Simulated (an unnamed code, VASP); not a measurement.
One calculation of BeCo, two programs

```xyz
2
Lattice="2.5718 0.0000 0.0000 0.0000 2.5718 0.0000 0.0000 0.0000 2.5718" Properties=species:S:1:pos:R:3 pbc="T T T"
Be    0.0000    0.0000    0.0000
Co    1.2859    1.2859    1.2859
```

Alike in both runs: task single point; functional PBE; k mesh 13 × 13 × 13; occupations fermi-dirac, width 0.03 eV; collinear spin.

|  | VASP | unnamed code |
| --- | --- | --- |
| version | VASP 6.6.1 | unnamed code |
| potentials or method | VASP PAW PBE potentials, release 64 (Be, Co), cutoff 520 eV | all-electron LAPW, scalar-relativistic |

VASP gave:

```
pressure (GPa)           : 4.7
net moment per atom (μB) : 0.18
```

Problem. What did the unnamed code give for the same quantities?

Solution. Pressure (GPa): 5.0; net moment per atom (μB): 0.18.

The unnamed code ran all-electron here, so the differences hold the error of VASP's frozen core and of both bases.
